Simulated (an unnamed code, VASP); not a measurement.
# DyB2C2: VASP beside the unnamed code

One calculation is typed for both programs; each brings its own data sets and cutoff. How far apart do they land?

Method: plane waves, with VASP 6.6.1 beside it; single point at PBE, DFT+U, in the unnamed code.

In doubt: a part-filled 4f shell, where there is one, can sit in one of many states, so energies may not be the lowest and differences between runs may mislead; derivatives with an open 4f shell can jump between states, which bears on forces and vibrations.

## 1. Set-up

Symmetry: P4/mbm, No. 127, tetragonal system. Conventional cell: a = 5.342 Å, b = 5.342 Å, c = 3.542 Å, α = 90.00°, β = 90.00°, γ = 90.00°. Nearest to Dy lie 8 C at 2.67 Å and 8 B at 2.73 Å. Nearest to B lie 3 C at 1.52 to 1.60 Å and 1 B at 2.05 Å and 4 Dy at 2.73 Å. Nearest to C lie 3 B at 1.52 to 1.60 Å and 1 C at 2.46 Å and 4 Dy at 2.67 Å. Farther neighbours are not listed.

## 2. VASP: single point, PBE, DFT+U

With cell and atoms fixed, the geometry can't cause a difference; cores, projectors, grids and the points listed under the comparison can.

Lines of VASP's logs that name or quote its potential files are left out.

Contents of INCAR:

```
SYSTEM = DyB2C2
PREC = Normal
ENCUT = 480
EDIFF = 1E-06
NELM = 150
ISMEAR = -1
SIGMA = 0.15
LREAL = .FALSE.
ALGO = Normal
GGA = PE
NBANDS = 46
ISPIN = 2
MAGMOM = 5 5 0 0 0 0 0 0 0 0
LDAU = .TRUE.
LDAUTYPE = 2
LDAUL = 3 -1 -1
LDAUU = 6 0 0
LDAUJ = 0 0 0
LDAUPRINT = 1
LASPH = .TRUE.
LMAXMIX = 6
AMIX = 0.2
BMIX = 1E-04
AMIX_MAG = 0.8
BMIX_MAG = 1E-04
LORBIT = 11
LWAVE = .FALSE.
LCHARG = .TRUE.
KPAR = 4
```

Contents of POSCAR:

```
DyB2C2
1.0
    5.3420000000      0.0000000000      0.0000000000
    0.0000000000      5.3420000000      0.0000000000
    0.0000000000      0.0000000000      3.5420000000
Dy B C
2 4 4
Direct
    0.0000000000      0.0000000000      0.0000000000
    0.5000000000      0.5000000000      0.0000000000
    0.3640000000      0.8640000000      0.5000000000
    0.1360000000      0.3640000000      0.5000000000
    0.6360000000      0.1360000000      0.5000000000
    0.8640000000      0.6360000000      0.5000000000
    0.1630000000      0.6630000000      0.5000000000
    0.3370000000      0.1630000000      0.5000000000
    0.8370000000      0.3370000000      0.5000000000
    0.6630000000      0.8370000000      0.5000000000
```

Contents of KPOINTS:

```
Automatic mesh
0
Gamma
6 6 10
0 0 0
```

PAW data sets: Dy, B and C (PBE family, release 64).

The run is started by

```console
> mpirun -np 4 vasp_std
```

Numbers of over 12 decimals in the logs are rounded to 6 here.

The program printed:

```text
[banner, memory and clock lines left out]
running    4 mpi-ranks, on    1 nodes
 distrk:  each k-point on    1 cores,    4 groups
 distr:  one band on    1 cores,    1 groups

 POSCAR found type information on POSCAR DyB C
 POSCAR found :  3 types and      10 ions
 LDA part: xc-table for (Slater+PW92), standard interpolation
 POSCAR, INCAR and KPOINTS ok, starting setup
 FFT: planning ... GRIDC
 FFT: planning ... GRID_SOFT
 FFT: planning ... GRID
 WAVECAR not read
 entering main loop
       N       E                     dE             d eps       ncg     rms          rms(c)
DAV:   1     0.521859844973E+03    0.52186E+03   -0.23693E+04 17424   0.706E+03
DAV:   2     0.494780016583E+02   -0.47238E+03   -0.42137E+03 17772   0.829E+02
DAV:   3    -0.677483118028E+02   -0.11723E+03   -0.10824E+03 17286   0.250E+02
DAV:   4    -0.821041624103E+02   -0.14356E+02   -0.13847E+02 19818   0.757E+01
DAV:   5    -0.844848012352E+02   -0.23806E+01   -0.23577E+01 21576   0.292E+01    0.573E+01
DAV:   6    -0.946283018942E+02   -0.10144E+02   -0.19041E+02 16178   0.326E+02    0.376E+02
DAV:   7    -0.877126807588E+02    0.69156E+01   -0.17950E+01 19392   0.485E+01    0.288E+02
DAV:   8    -0.863508697614E+02    0.13618E+01   -0.19410E+00 20690   0.118E+01    0.268E+02
DAV:   9    -0.887754263399E+02   -0.24246E+01   -0.75984E-01 21696   0.242E+01    0.277E+02
DAV:  10    -0.870677809557E+02    0.17076E+01   -0.26506E+01 17296   0.101E+02    0.219E+02
DAV:  11    -0.771832393150E+02    0.98845E+01   -0.10249E+01 19452   0.172E+02    0.335E+02
DAV:  12    -0.924070521379E+02   -0.15224E+02   -0.54858E+00 19846   0.316E+01    0.370E+02
DAV:  13    -0.939189467984E+02   -0.15119E+01   -0.92052E-01 21120   0.219E+01    0.360E+02
DAV:  14    -0.881922109567E+02    0.57267E+01   -0.28725E+00 18520   0.717E+01    0.310E+02
[...]
DAV:  60    -0.822176965239E+02   -0.49550E-04   -0.54091E-05 20808   0.305E-01    0.165E+00
DAV:  61    -0.822176431529E+02    0.53371E-04   -0.18040E-04 18766   0.813E-01    0.112E+00
DAV:  62    -0.822176140101E+02    0.29143E-04   -0.15383E-04 20792   0.488E-01    0.927E-01
DAV:  63    -0.822176325921E+02   -0.18582E-04   -0.89211E-05 20636   0.188E-01    0.771E-01
DAV:  64    -0.822176406006E+02   -0.80085E-05   -0.11437E-05 17586   0.186E-01    0.375E-01
DAV:  65    -0.822176475403E+02   -0.69397E-05   -0.78446E-06 14166   0.158E-01    0.395E-01
DAV:  66    -0.822176493334E+02   -0.17931E-05   -0.11460E-05 15954   0.158E-01    0.349E-01
DAV:  67    -0.822176502667E+02   -0.93334E-06   -0.27054E-06  9484   0.701E-02
   1 F= -.82217650E+02 E0= -.82145759E+02  d E =-.143782E+00  mag=    10.0845
```

From OUTCAR (step 2):

```text
ion  position               nearest neighbor table
   1  0.000  0.000  0.000-   7 2.67   8 2.67   9 2.67  10 2.67   7 2.67   8 2.67   9 2.67  10 2.67
                             3 2.73   4 2.73   5 2.73   6 2.73   3 2.73   4 2.73   5 2.73   6 2.73
   2  0.500  0.500  0.000-   7 2.67   8 2.67   9 2.67  10 2.67   7 2.67   8 2.67   9 2.67  10 2.67
                             3 2.73   4 2.73   5 2.73   6 2.73   3 2.73   4 2.73   5 2.73   6 2.73
   3  0.364  0.864  0.500-   7 1.52   8 1.60  10 1.60   5 2.05   1 2.73   2 2.73   1 2.73   2 2.73

  LATTYP: Found a simple tetragonal cell.
 ALAT       =     5.3420000000
 C/A-ratio  =     0.6630475477

 Subroutine GETGRP returns: Found 16 space group operations
 (whereof  8 operations were pure point group operations)

The static configuration has the point symmetry C_4h.
 The point group associated with its full space group is D_4h.

 Found     60 irreducible k-points:

   k-points           NKPTS =     60   k-points in BZ     NKDIM =     60   number of bands    NBANDS=     46

   dimension x,y,z NGX =    30 NGY =   30 NGZ =   20
   dimension x,y,z NGXF=    60 NGYF=   60 NGZF=   40

   ENCUT  =  480.0 eV  35.28 Ry    5.94 a.u.   9.54  9.54  6.33*2*pi/ulx,y,z

   NELECT =      68.0000    total number of electrons

 k-points in reciprocal lattice and weights: Automatic mesh
   0.00000000  0.00000000  0.00000000       0.003
   0.16666667  0.00000000  0.00000000       0.011
   0.33333333  0.00000000  0.00000000       0.011
   0.50000000  0.00000000  0.00000000       0.006
   0.16666667  0.16666667  0.00000000       0.011
   0.33333333  0.16666667  0.00000000       0.022
   0.50000000  0.16666667  0.00000000       0.011
   0.33333333  0.33333333  0.00000000       0.011
   0.50000000  0.33333333  0.00000000       0.011
[...]
0.50000000  0.33333333  0.50000000       0.011
   0.50000000  0.50000000  0.50000000       0.003

atom =   1  type =  1  l = 3

 onsite density matrix

spin component  1

  0.9989 -0.0000 -0.0002 -0.0000  0.0002  0.0000 -0.0000
 -0.0000  1.0049  0.0000  0.0000 -0.0000  0.0032 -0.0000
 -0.0002  0.0000  0.9993 -0.0000  0.0000  0.0000  0.0002
 -0.0000  0.0000 -0.0000  0.9962 -0.0000 -0.0000  0.0000
  0.0002 -0.0000  0.0000 -0.0000  0.9993  0.0000  0.0002
  0.0000  0.0032  0.0000 -0.0000  0.0000  1.0021 -0.0000
 -0.0000 -0.0000  0.0002  0.0000  0.0002 -0.0000  0.9989

spin component  2

  0.0203  0.0000 -0.0010  0.0000 -0.0003 -0.0000  0.0000
  0.0000  0.3866  0.0000  0.0000 -0.0000 -0.4678 -0.0000
 -0.0010  0.0000  0.0053 -0.0000  0.0000  0.0000 -0.0003
[...]
o =  0.9995  v = -0.4463 -0.0000  0.6441  0.0000  0.6189 -0.0000 -0.0538  0.0000  0.0000  0.0000  0.0000  0.0000  0.0000  0.0000      0.0000  0.0000  0.0000  0.0000  0.0000  0.0000  0.0000  0.0000  0.0000  0.0000  0.0000  0.0000  0.0000  0.0000
  o =  1.0000  v =  0.0000 -0.5484 -0.0000  0.0000 -0.0000 -0.8362 -0.0000  0.0000  0.0000  0.0000  0.0000  0.0000  0.0000  0.0000      0.0000  0.0000  0.0000  0.0000  0.0000  0.0000  0.0000  0.0000  0.0000  0.0000  0.0000  0.0000  0.0000  0.0000
  o =  1.0070  v =  0.0000 -0.8362  0.0000 -0.0000 -0.0000  0.5484  0.0000  0.0000  0.0000  0.0000  0.0000  0.0000  0.0000  0.0000      0.0000  0.0000  0.0000  0.0000  0.0000  0.0000  0.0000  0.0000  0.0000  0.0000  0.0000  0.0000  0.0000  0.0000

 average (electrostatic) potential at core
       1 -37.7361       2 -37.7361       3 -26.7216       4 -26.7216       5 -26.7216
       6 -26.7216       7 -48.4622       8 -48.4622       9 -48.4622      10 -48.4622

 E-fermi :   6.2693

 spin component 1
 k-point     1 :       0.0000    0.0000    0.0000
  band No.  band energies     occupation
    ...
     35       3.5144      1.00000
     36       4.2052      1.00000
     37       4.2052      1.00000
     38       4.4196      1.00000
     39       5.1971      0.99921
     40       7.0180      0.00675
     41       7.8795      0.00002
     42       7.8795      0.00002
     43       7.9159      0.00002
     44       8.5729      0.00000
    ...

 k-point     2 :       0.1667    0.0000    0.0000
  band No.  band energies     occupation
    ...
     35       3.1340      1.00000
     36       3.8588      1.00000
     37       3.8892      1.00000
     38       4.8777      0.99991
     39       5.3220      0.99819
     40       6.8297      0.02330
     41       7.3693      0.00065
     42       8.1131      0.00000
     43       8.5591      0.00000
     44       8.8591      0.00000
    ...

 k-point     3 :       0.3333    0.0000    0.0000
  band No.  band energies     occupation
    ...
     35       3.1849      1.00000
     36       3.2235      1.00000
     37       3.4788      1.00000
     38       4.8048      0.99994
     39       5.7738      0.96454
     40       7.0975      0.00399
     41       7.5828      0.00016
     42       8.2137      0.00000
     43       8.6120      0.00000
     44       8.7104      0.00000
    ...

 k-point     4 :       0.5000    0.0000    0.0000
  band No.  band energies     occupation
    ...
     34       1.6882      1.00000
     35       2.7897      1.00000
     36       2.7897      1.00000
     37       4.0916      1.00000
     38       4.0916      1.00000
     39       6.5776      0.11352
     40       6.5776      0.11352
     41       8.2856      0.00000
     42       8.2856      0.00000
     43       8.4993      0.00000
    ...

 k-point     5 :       0.1667    0.1667    0.0000
  band No.  band energies     occupation
    ...
     35       3.1451      1.00000
     36       3.2796      1.00000
     37       3.9728      1.00000
     38       5.0678      0.99967
     39       5.3849      0.99726
     40       6.8070      0.02701
     41       7.6025      0.00014
     42       8.0314      0.00001
     43       8.1178      0.00000
     44       8.6029      0.00000
    ...

 k-point     6 :       0.3333    0.1667    0.0000
  band No.  band energies     occupation
    ...
     35       2.6496      1.00000
     36       3.4515      1.00000
     37       3.6760      1.00000
     38       4.8519      0.99992
     39       5.7061      0.97713
     40       7.1597      0.00264
     41       7.4202      0.00047
     42       8.1916      0.00000
     43       8.5867      0.00000
     44       8.7886      0.00000
    ...

  Total        1.1936128      1.1936128      1.2982242      0.0000000     -0.0000000      0.0000000
  in kB       18.9198511     18.9198511     20.5780379      0.0000000     -0.0000000      0.0000000
  external PRESSURE =      19.4725800 kB  Pullay stress =       0.0000000 kB

  energy-cutoff  :      480.00
  volume of cell :      101.08
      direct lattice vectors                 reciprocal lattice vectors
     5.342000000  0.000000000  0.000000000     0.187195807  0.000000000  0.000000000
     0.000000000  5.342000000  0.000000000     0.000000000  0.187195807  0.000000000
     0.000000000  0.000000000  3.542000000     0.000000000  0.000000000  0.282326369

 POSITION                                       TOTAL-FORCE (eV/Angst)
 -----------------------------------------------------------------------------------
      0.00000      0.00000      0.00000        -0.000000     -0.000000      0.000000
      2.67100      2.67100      0.00000        -0.000000     -0.000000      0.000000
      1.94449      4.61549      1.77100         0.054613      0.054613      0.000000
      0.72651      1.94449      1.77100        -0.054613      0.054613      0.000000
      3.39751      0.72651      1.77100        -0.054613     -0.054613     -0.000000
      4.61549      3.39751      1.77100         0.054613     -0.054613     -0.000000
      0.87075      3.54175      1.77100        -0.206021     -0.206021      0.000000
      1.80025      0.87075      1.77100         0.206021     -0.206021      0.000000
      4.47125      1.80025      1.77100         0.206021      0.206021     -0.000000
      3.54175      4.47125      1.77100        -0.206021      0.206021     -0.000000
 -----------------------------------------------------------------------------------
    total drift:                                0.000000      0.000000     -0.000000

  FREE ENERGIE OF THE ION-ELECTRON SYSTEM (eV)
  ---------------------------------------------------
  free  energy   TOTEN  =       -82.2176502667 eV

  energy  without entropy=      -82.0738683778  energy(sigma->0) =      -82.14575932

 total charge
# of ion       s       p       d       f       tot
--------------------------------------------------
    1        2.076   5.867   0.697   9.053  17.694
    2        2.076   5.867   0.697   9.053  17.694
    3        0.702   1.371   0.000   0.000   2.073
    4        0.702   1.371   0.000   0.000   2.073
    5        0.702   1.371   0.000   0.000   2.073
    6        0.702   1.371   0.000   0.000   2.073
    7        0.847   1.704   0.000   0.000   2.551
    8        0.847   1.704   0.000   0.000   2.551
    9        0.847   1.704   0.000   0.000   2.551
   10        0.847   1.704   0.000   0.000   2.551
--------------------------------------------------
tot         10.349  24.035   1.395  18.105  53.884

 magnetization (x)
# of ion       s       p       d       f       tot
--------------------------------------------------
    1        0.003  -0.059   0.058   4.933   4.935
    2        0.003  -0.059   0.058   4.933   4.935
    3       -0.001  -0.000   0.000   0.000  -0.001
    4       -0.001  -0.000   0.000   0.000  -0.001
    5       -0.001  -0.000   0.000   0.000  -0.001
    6       -0.001  -0.000   0.000   0.000  -0.001
    7       -0.001  -0.008   0.000   0.000  -0.009
    8       -0.001  -0.008   0.000   0.000  -0.009
    9       -0.001  -0.008   0.000   0.000  -0.009
   10       -0.001  -0.008   0.000   0.000  -0.009
--------------------------------------------------
tot         -0.002  -0.150   0.117   9.865   9.830

[... 6 further parts left out ...]
```

The magnetic state follows from one typed start and may not be the lowest. DFT+U on an f shell has many metastable occupations, and no search among them was made.

(Continued in part 2 of 2.)

[Lines on the potential files, build, host, timing and source positions are cut from VASP's logs without a mark.]

[Logs are printed without paths, hosts, clocks, repeated set-up lines and the standing remarks that a program may print on its own settings, such as how far it seeks lower states.]

[Hosts, paths, dates, database ids (printed as entryN), source tags and the programs' standing remarks are cut or masked in the printed files.]
